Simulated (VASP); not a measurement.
# ScPd3 (Pm-3m) in VASP: further runs

The runs below take ScPd3 through single point, with r2SCAN.

Program: VASP 6.6.1. These are calculated values, not measurements. Logs are shortened: lines on timing, memory, paths and dates and some standing lists are left out, and cuts for length are marked.

## Step 1: The crystal as given

It takes space group Pm-3m (No. 221, cubic). Conventional cell: a = 3.955 Å, b = 3.955 Å, c = 3.955 Å, α = 90.00°, β = 90.00°, γ = 90.00°. Sc (site symmetry m-3m) has 12 Pd at 2.80 Å as nearest neighbours. Pd (site symmetry 4/mmm) is surrounded by 4 Sc at 2.80 Å and 8 Pd at 2.80 Å.

## Step 2: Single point, r2SCAN

The input, POSCAR:

```
ScPd3
1.0
    3.9552743625      0.0000000000      0.0000000000
    0.0000000000      3.9552743625      0.0000000000
    0.0000000000      0.0000000000      3.9552743625
Sc Pd
1 3
Direct
    0.0000000000      0.0000000000      0.0000000000
    0.0000000000      0.5000000000      0.5000000000
    0.5000000000      0.0000000000      0.5000000000
    0.5000000000      0.5000000000      0.0000000000
```

The input, INCAR.step1:

```
PREC = Accurate
ENCUT = 520
ISMEAR = 1
SIGMA = 0.1
LREAL = False
LASPH = True
NELM = 60
NBANDS = 28
GGA = PE
ALGO = Normal
EDIFF = 1E-4
LWAVE = True
LCHARG = False
```

The input, INCAR.step2:

```
PREC = Accurate
ENCUT = 520
EDIFF = 1E-6
ISMEAR = 1
SIGMA = 0.1
LREAL = False
LASPH = True
NELM = 60
ALGO = Normal
ISIF = 2
LWAVE = False
LCHARG = False
METAGGA = R2SCAN
LMIXTAU = True
NBANDS = 28
ISTART = 1
```

The input, KPOINTS:

```
Automatic mesh
0
Gamma
  6 6 6
```

Potentials or basis: VASP PAW PBE potentials, release 64 (Sc_sv, Pd).

Command:

```console
$ cat potpaw_PBE.64/Sc_sv/POTCAR potpaw_PBE.64/Pd/POTCAR > POTCAR
$ cp INCAR.step1 INCAR
$ mpirun -np 1 vasp_std > vasp.out
$ cp INCAR.step2 INCAR
$ mpirun -np 1 vasp_std > vasp.out
```

OUTCAR:

```text
PREC = Accurate
   ENCUT = 520
   EDIFF = 1E-6
   ISMEAR = 1
   LREAL = False
   LASPH = True
   NELM = 60
   ISIF = 2
   METAGGA = R2SCAN
   ISTART = 1

 ion  position               nearest neighbor table
   1  0.000  0.000  0.000-   2 2.80   3 2.80   4 2.80   2 2.80   3 2.80   2 2.80   4 2.80   2 2.80
                             3 2.80   4 2.80   3 2.80   4 2.80
   2  0.000  0.500  0.500-   1 2.80   3 2.80   4 2.80   1 2.80   4 2.80   1 2.80   3 2.80   1 2.80
                             3 2.80   4 2.80   4 2.80   3 2.80
   3  0.500  0.000  0.500-   1 2.80   2 2.80   4 2.80   1 2.80   4 2.80   2 2.80   4 2.80   4 2.80
                             1 2.80   2 2.80   1 2.80   2 2.80
   4  0.500  0.500  0.000-   1 2.80   2 2.80   3 2.80   2 2.80   3 2.80   1 2.80   3 2.80   3 2.80
                             1 2.80   2 2.80   2 2.80   1 2.80

  LATTYP: Found a simple cubic cell.
 ALAT       =     3.9552743625

  Lattice vectors:

 A1 = (   3.9552743625,   0.0000000000,   0.0000000000)
 A2 = (   0.0000000000,   3.9552743625,   0.0000000000)
 A3 = (   0.0000000000,   0.0000000000,   3.9552743625)

Analysis of symmetry for initial positions (statically):
=====================================================================
 Subroutine PRICEL returns:
 Original cell was already a primitive cell.

 Routine SETGRP: Setting up the symmetry group for a
 simple cubic supercell.

 Subroutine GETGRP returns: Found 48 space group operations
 (whereof 48 operations were pure point group operations)
 out of a pool of 48 trial point group operations.

The static configuration has the point symmetry O_h .

Analysis of symmetry for dynamics (positions and initial velocities):
=====================================================================
 Subroutine PRICEL returns:
 Original cell was already a primitive cell.

 Routine SETGRP: Setting up the symmetry group for a
 simple cubic supercell.

 Subroutine GETGRP returns: Found 48 space group operations
 (whereof 48 operations were pure point group operations)
 out of a pool of 48 trial point group operations.

The dynamic configuration has the point symmetry O_h .

 Subroutine INISYM returns: Found 48 space group operations
 (whereof 48 operations are pure point group operations),
 and found     1 'primitive' translations
[... 90 lines left out ...]
   LSORBIT =      F    spin-orbit coupling
   LASPH  =      T    aspherical Exc in radial PAW
   ENCUT  =  520.0 eV  38.22 Ry    6.18 a.u.   7.35  7.35  7.35*2*pi/ulx,y,z
   NELM   =     60;   NELMIN=  2; NELMDL=  0     # of ELM steps
   EDIFF  = 0.1E-05   stopping-criterion for ELM
   LREAL  =      F    real-space projection
   EDIFFG = 0.1E-04   stopping-criterion for IOM
   NSW    =      0    number of steps for IOM
   IBRION =     -1    ionic relax: 0-MD 1-quasi-New 2-CG
   NFREE  =      0    steps in history (QN), initial steepest desc. (CG)
   ISIF   =      2    stress and relaxation
   ISYM   =      2    0-nonsym 1-usesym 2-fastsym
   POTIM  = 0.5000    time-step for ionic-motion
   TEBEG  =    0.0;   TEEND  =   0.0 temperature during run
   PSTRESS=    0.0 pullay stress
   NELECT =      41.0000    total number of electrons
   NUPDOWN=      -1.0000    fix difference up-down
   EMIN   =  10.00;   EMAX   =-10.00  energy-range for DOS
   EFERMI =   0.00;   METHOD = LEGACY
   ISMEAR =     1;   SIGMA  =   0.10  broadening in eV -4-tet -1-fermi 0-gaus
   EFERMI_NEDOS =   21; number of points for ismear=-14 and -15
   IALGO  =     38    algorithm
   IMIX   =      4    mixing-type and parameters
     AMIX     =   0.40;   BMIX     =  1.00
     AMIX_MAG =   1.60;   BMIX_MAG =  1.00
  volume/ion in A,a.u.               =      15.47       104.39
  Fermi-wavevector in a.u.,A,eV,Ry     =   1.427226  2.697067 27.714726  2.036975
  Thomas-Fermi vector in A             =   2.547419
   LORBIT       =      0    0 simple, 1 ext, 2 COOP (PROOUT), +10 PAW based schemes
   METAGGA = R2SCAN    functional components
   LHFCALC =     F    Hartree Fock is set to
   AEXX    =    0.0000 exact exchange contribution
   IVDW    =     0    specifies the selected vdW correction
   LEPSILON=     F    determine dielectric tensor
   LRPA    =     F    only Hartree local field effects (RPA)
 non-spin polarized calculation
 Methfessel and Paxton  Order N= 1 SIGMA  =   0.10
  energy-cutoff  :      520.00
  volume of cell :       61.88
 maximum number of plane-waves:      1743
 NGX is ok and might be reduce to    30
   NGX = 15   NGY = 15   NGZ = 15

 number of electron      41.0000003 magnetization

 Free energy of the ion-electron system (eV)
  ---------------------------------------------------
  ext. energy  EPLUGINS =         0.00000000
  ---------------------------------------------------
  free energy    TOTEN  =       -83.66046468 eV

  energy without entropy =      -83.66003237  energy(sigma->0) =      -83.66032058

 E-fermi :   8.6689     XC(G=0): -13.6177

 val. band max:        8.5782633315   @ k =   0.3333   0.1667   0.0000
 cond. band min:       8.6734118377   @ k =   0.5000   0.3333   0.3333
 fundamental gap:      0.0951485063
 Fermi energy:         8.6688949516

 k-point     1 :       0.0000    0.0000    0.0000
  band No.  band energies     occupation
      1     -42.7692      2.00000
      2     -20.4348      2.00000
      3     -20.4348      2.00000
      4     -20.4348      2.00000
      5       1.6385      2.00000
      6       3.4095      2.00000
[... 609 lines left out ...]
     27      12.4603      0.00000
     28      12.4603      0.00000

------------------------ aborting loop because EDIFF is reached ----------------------------------------

  FORCE on cell =-STRESS in cart. coord.  units (eV):
  Direction    XX          YY          ZZ          XY          YZ          ZX
  --------------------------------------------------------------------------------------
  -------------------------------------------------------------------------------------
  Total        1.2257643      1.2257643      1.2257643      0.0000000      0.0000000      0.0000000
  in kB       31.7385968     31.7385968     31.7385968      0.0000000      0.0000000      0.0000000
  external PRESSURE =      31.7385968 kB  Pullay stress =       0.0000000 kB

 VOLUME and BASIS-vectors are now :
 -----------------------------------------------------------------------------
  energy-cutoff  :      520.00
  volume of cell :       61.88
      direct lattice vectors                 reciprocal lattice vectors
     3.955274362  0.000000000  0.000000000     0.252826962  0.000000000  0.000000000
     0.000000000  3.955274362  0.000000000     0.000000000  0.252826962  0.000000000
     0.000000000  0.000000000  3.955274362     0.000000000  0.000000000  0.252826962

 POSITION                                       TOTAL-FORCE (eV/Angst)
 -----------------------------------------------------------------------------------
      0.00000      0.00000      0.00000         0.000000      0.000000      0.000000
      0.00000      1.97764      1.97764         0.000000      0.000000      0.000000
      1.97764      0.00000      1.97764         0.000000      0.000000      0.000000
      1.97764      1.97764      0.00000         0.000000      0.000000      0.000000
 -----------------------------------------------------------------------------------
    total drift:                                0.000000      0.000000     -0.000000

  FREE ENERGIE OF THE ION-ELECTRON SYSTEM (eV)
  ---------------------------------------------------
  free  energy   TOTEN  =       -83.6604646831 eV

  energy  without entropy=      -83.6600323681  energy(sigma->0) =      -83.66032058
```

OUTCAR.step1:

```text
PREC = Accurate
   ENCUT = 520
   ISMEAR = 1
   LREAL = False
   LASPH = True
[... 846 lines left out ...]
      0.00000      0.00000      0.00000         0.000000      0.000000      0.000000
      0.00000      1.97764      1.97764         0.000000      0.000000      0.000000
      1.97764      0.00000      1.97764         0.000000      0.000000      0.000000
      1.97764      1.97764      0.00000         0.000000      0.000000      0.000000
 -----------------------------------------------------------------------------------
    total drift:                                0.000000      0.000000     -0.000000

  FREE ENERGIE OF THE ION-ELECTRON SYSTEM (eV)
  ---------------------------------------------------
  free  energy   TOTEN  =       -25.1833044954 eV

  energy  without entropy=      -25.1829595935  energy(sigma->0) =      -25.18318953
```

OSZICAR.step1:

```text
N       E                     dE             d eps       ncg     rms          rms(c)
DAV:   1     0.381978583632E+03    0.38198E+03   -0.19085E+04  1120   0.153E+03
DAV:   2     0.418751414094E+01   -0.37779E+03   -0.36648E+03  1136   0.431E+02
DAV:   3    -0.255411945648E+02   -0.29729E+02   -0.27445E+02  1600   0.108E+02
DAV:   4    -0.269617546117E+02   -0.14206E+01   -0.13995E+01  1676   0.275E+01
DAV:   5    -0.269691629154E+02   -0.74083E-02   -0.74068E-02  1360   0.175E+00    0.129E+01
DAV:   6    -0.254028826052E+02    0.15663E+01   -0.26168E+00  1620   0.179E+01    0.544E+00
DAV:   7    -0.251983878767E+02    0.20449E+00   -0.64791E-01  1708   0.775E+00    0.172E+00
DAV:   8    -0.251849874540E+02    0.13400E-01   -0.27195E-02  1428   0.149E+00    0.702E-01
DAV:   9    -0.251834796850E+02    0.15078E-02   -0.40223E-03  1564   0.638E-01    0.123E-01
DAV:  10    -0.251833520518E+02    0.12763E-03   -0.14713E-03  1404   0.488E-01    0.507E-02
DAV:  11    -0.251833044954E+02    0.47556E-04   -0.20756E-04  1132   0.190E-01
   1 F= -.25183304E+02 E0= -.25183190E+02  d E =-.344902E-03
```

It took 2.4 min on 1 thread of AMD EPYC 7R43 (Zen 3), shared host; peak memory 0.15 GiB.

Results:

```
Free energy            : -83.6605 eV
Pressure               : 3.2 GPa
Band gap on the k mesh : none (metal or under the smearing width)
```

Levels at points of the mesh, in eV from the Fermi level:
```csv
k point,band 16,band 17,band 18,band 19,band 20,band 21,band 22,band 23,band 24,band 25
"(0.00, 0.00, 0.00)",-1.08,-0.42,0.07,0.07,0.07,3.14,3.14,3.51,3.51,3.51
"(0.50, 0.00, 0.00)",-1.82,-1.82,-1.70,-1.65,-0.92,0.07,1.87,1.87,2.49,3.04
"(0.50, 0.50, 0.00)",-2.24,-2.09,-2.09,-1.68,-1.45,-0.75,2.20,2.20,2.36,2.36
"(0.50, 0.50, 0.50)",-2.07,-0.29,-0.29,-0.29,1.05,1.12,1.12,1.12,2.64,2.64
```

Caveat: the PAW data sets were made with another functional, which shifts forces and pressure a little.

## Step 3: Single point, r2SCAN

This run uses another cell than the first one, of 15.78 Å³/atom, 1.020 times its volume.

The input, POSCAR:

```
ScPd3
1.0
    3.9820000000      0.0000000000      0.0000000000
    0.0000000000      3.9820000000      0.0000000000
    0.0000000000      0.0000000000      3.9820000000
Sc Pd
1 3
Direct
    0.0000000000      0.0000000000      0.0000000000
    0.0000000000      0.5000000000      0.5000000000
    0.5000000000      0.0000000000      0.5000000000
    0.5000000000      0.5000000000      0.0000000000
```

The input, INCAR.step1:

```
  ALGO = Normal
  EDIFF = 1E-4
  ENCUT = 520
  GGA = PE
  ISMEAR = 1
  LASPH = T
  LCHARG = F
  LREAL = F
  LWAVE = T
  NBANDS = 28
  NELM = 60
  PREC = Accurate
  SIGMA = 0.1
```

The input, INCAR.step2:

```
  ALGO = Normal
  EDIFF = 1E-7
  ENCUT = 520
  ISIF = 2
  ISMEAR = 1
  ISTART = 1
  LASPH = T
  LCHARG = F
  LMIXTAU = T
  LREAL = F
  LWAVE = F
  METAGGA = R2SCAN
  NBANDS = 28
  NELM = 60
  PREC = Accurate
  SIGMA = 0.1
```

The input, KPOINTS:

```
k-points
0
Gamma
  6 6 6
```

Potentials or basis: VASP PAW PBE potentials, release 64 (Sc_sv, Pd).

Command:

```console
$ cat potpaw_PBE.64/Sc_sv/POTCAR potpaw_PBE.64/Pd/POTCAR > POTCAR
$ cp INCAR.step1 INCAR
$ mpirun -np 1 vasp_std > vasp.out
$ cp INCAR.step2 INCAR
$ mpirun -np 1 vasp_std > vasp.out
```

OUTCAR:

```text
EDIFF = 1E-7
   ENCUT = 520
   ISIF = 2
   ISMEAR = 1
   ISTART = 1
   LASPH = T
   LREAL = F
   METAGGA = R2SCAN
   NELM = 60
   PREC = Accurate

 ion  position               nearest neighbor table
   1  0.000  0.000  0.000-   2 2.82   3 2.82   4 2.82   2 2.82   3 2.82   2 2.82   4 2.82   2 2.82
                             3 2.82   4 2.82   3 2.82   4 2.82
   2  0.000  0.500  0.500-   1 2.82   3 2.82   4 2.82   1 2.82   4 2.82   1 2.82   3 2.82   1 2.82
                             3 2.82   4 2.82   4 2.82   3 2.82
   3  0.500  0.000  0.500-   1 2.82   2 2.82   4 2.82   1 2.82   4 2.82   2 2.82   4 2.82   4 2.82
                             1 2.82   2 2.82   1 2.82   2 2.82
   4  0.500  0.500  0.000-   1 2.82   2 2.82   3 2.82   2 2.82   3 2.82   1 2.82   3 2.82   3 2.82
                             1 2.82   2 2.82   2 2.82   1 2.82

  LATTYP: Found a simple cubic cell.
 ALAT       =     3.9820000000

  Lattice vectors:

 A1 = (   3.9820000000,   0.0000000000,   0.0000000000)
 A2 = (   0.0000000000,   3.9820000000,   0.0000000000)
 A3 = (   0.0000000000,   0.0000000000,   3.9820000000)

Analysis of symmetry for initial positions (statically):
=====================================================================
 Subroutine PRICEL returns:
 Original cell was already a primitive cell.

 Routine SETGRP: Setting up the symmetry group for a
 simple cubic supercell.

 Subroutine GETGRP returns: Found 48 space group operations
 (whereof 48 operations were pure point group operations)
 out of a pool of 48 trial point group operations.

The static configuration has the point symmetry O_h .

Analysis of symmetry for dynamics (positions and initial velocities):
=====================================================================
 Subroutine PRICEL returns:
 Original cell was already a primitive cell.

 Routine SETGRP: Setting up the symmetry group for a
 simple cubic supercell.
[... 122 lines left out ...]
   IMIX   =      4    mixing-type and parameters
     AMIX     =   0.40;   BMIX     =  1.00
     AMIX_MAG =   1.60;   BMIX_MAG =  1.00
  volume/ion in A,a.u.               =      15.78       106.52
  Fermi-wavevector in a.u.,A,eV,Ry     =   1.417647  2.678965 27.343953  2.009724
  Thomas-Fermi vector in A             =   2.538856
   LORBIT       =      0    0 simple, 1 ext, 2 COOP (PROOUT), +10 PAW based schemes
   METAGGA = R2SCAN    functional components
   LHFCALC =     F    Hartree Fock is set to
   AEXX    =    0.0000 exact exchange contribution
   IVDW    =     0    specifies the selected vdW correction
   LEPSILON=     F    determine dielectric tensor
   LRPA    =     F    only Hartree local field effects (RPA)
 non-spin polarized calculation
 Methfessel and Paxton  Order N= 1 SIGMA  =   0.10
  energy-cutoff  :      520.00
  volume of cell :       63.14
 maximum number of plane-waves:      1743
 NGX is ok and might be reduce to    30
   NGX = 15   NGY = 15   NGZ = 15

 number of electron      40.9999986 magnetization

 Free energy of the ion-electron system (eV)
  ---------------------------------------------------
  ext. energy  EPLUGINS =         0.00000000
  ---------------------------------------------------
  free energy    TOTEN  =       -83.67255795 eV

  energy without entropy =      -83.67181690  energy(sigma->0) =      -83.67231094

 E-fermi :   8.3964     XC(G=0): -13.4831

 val. band max:        8.3080385515   @ k =   0.3333   0.1667   0.0000
 cond. band min:       8.3993043586   @ k =   0.5000   0.3333   0.3333
 fundamental gap:      0.0912658070
 Fermi energy:         8.3963695147

 k-point     1 :       0.0000    0.0000    0.0000
  band No.  band energies     occupation
      1     -43.1169      2.00000
      2     -20.7741      2.00000
      3     -20.7741      2.00000
      4     -20.7741      2.00000
      5       1.4767      2.00000
      6       3.2893      2.00000
[... 609 lines left out ...]
     27      12.1007      0.00000
     28      12.1007      0.00000

------------------------ aborting loop because EDIFF is reached ----------------------------------------

  FORCE on cell =-STRESS in cart. coord.  units (eV):
  Direction    XX          YY          ZZ          XY          YZ          ZX
  --------------------------------------------------------------------------------------
  -------------------------------------------------------------------------------------
  Total       -0.0775202     -0.0775202     -0.0775202     -0.0000000      0.0000000     -0.0000000
  in kB       -1.9670788     -1.9670788     -1.9670788     -0.0000000      0.0000000     -0.0000000
  external PRESSURE =      -1.9670788 kB  Pullay stress =       0.0000000 kB

 VOLUME and BASIS-vectors are now :
 -----------------------------------------------------------------------------
  energy-cutoff  :      520.00
  volume of cell :       63.14
      direct lattice vectors                 reciprocal lattice vectors
     3.982000000  0.000000000  0.000000000     0.251130085  0.000000000  0.000000000
     0.000000000  3.982000000  0.000000000     0.000000000  0.251130085  0.000000000
     0.000000000  0.000000000  3.982000000     0.000000000  0.000000000  0.251130085

 POSITION                                       TOTAL-FORCE (eV/Angst)
 -----------------------------------------------------------------------------------
      0.00000      0.00000      0.00000         0.000000      0.000000      0.000000
      0.00000      1.99100      1.99100         0.000000      0.000000      0.000000
      1.99100      0.00000      1.99100         0.000000      0.000000      0.000000
      1.99100      1.99100      0.00000         0.000000      0.000000      0.000000
 -----------------------------------------------------------------------------------
    total drift:                                0.000000      0.000000     -0.000000

  FREE ENERGIE OF THE ION-ELECTRON SYSTEM (eV)
  ---------------------------------------------------
  free  energy   TOTEN  =       -83.6725579548 eV

  energy  without entropy=      -83.6718169044  energy(sigma->0) =      -83.67231094
```

OSZICAR.step1:

```text
N       E                     dE             d eps       ncg     rms          rms(c)
DAV:   1     0.371934209690E+03    0.37193E+03   -0.18915E+04  1120   0.151E+03
DAV:   2     0.203225307449E+01   -0.36990E+03   -0.35912E+03  1132   0.427E+02
DAV:   3    -0.257758066706E+02   -0.27808E+02   -0.25365E+02  1596   0.106E+02
DAV:   4    -0.270298391408E+02   -0.12540E+01   -0.12397E+01  1688   0.255E+01
DAV:   5    -0.270383216778E+02   -0.84825E-02   -0.84804E-02  1376   0.176E+00    0.123E+01
DAV:   6    -0.254396099616E+02    0.15987E+01   -0.26518E+00  1612   0.181E+01    0.515E+00
DAV:   7    -0.252359153297E+02    0.20369E+00   -0.68682E-01  1708   0.759E+00    0.171E+00
DAV:   8    -0.252245146917E+02    0.11401E-01   -0.28358E-02  1272   0.123E+00    0.911E-01
DAV:   9    -0.252213819393E+02    0.31328E-02   -0.18603E-02  1484   0.175E+00    0.266E-01
DAV:  10    -0.252202551197E+02    0.11268E-02   -0.51289E-03  1500   0.936E-01    0.540E-02
DAV:  11    -0.252202061884E+02    0.48931E-04   -0.15420E-04  1148   0.146E-01
   1 F= -.25220206E+02 E0= -.25220122E+02  d E =-.252869E-03
```

Wall time 2.5 min (1 thread of AMD EPYC 7R43 (Zen 3), shared host); peak memory 0.15 GiB.

Results:

```yaml
Free_energy: -83.6726 eV
Pressure: -0.2 GPa
Band_gap_on_the_k_mesh: none (metal or under the smearing width)
```

Levels at points of the mesh, in eV from the Fermi level:
```tsv
k point	band 18	band 19	band 20	band 21	band 22	band 23
(0.00, 0.00, 0.00)	0.05	0.05	0.05	3.06	3.06	3.46
(0.50, 0.00, 0.00)	-1.66	-1.60	-0.91	0.06	1.84	1.84
(0.50, 0.50, 0.00)	-2.03	-1.65	-1.41	-0.72	2.13	2.13
(0.50, 0.50, 0.50)	-0.30	-0.30	1.08	1.10	1.10	1.10
```

Caveat: the PAW data sets were made with another functional, which shifts forces and pressure a little.

(Part 1 of 3 ends here.)
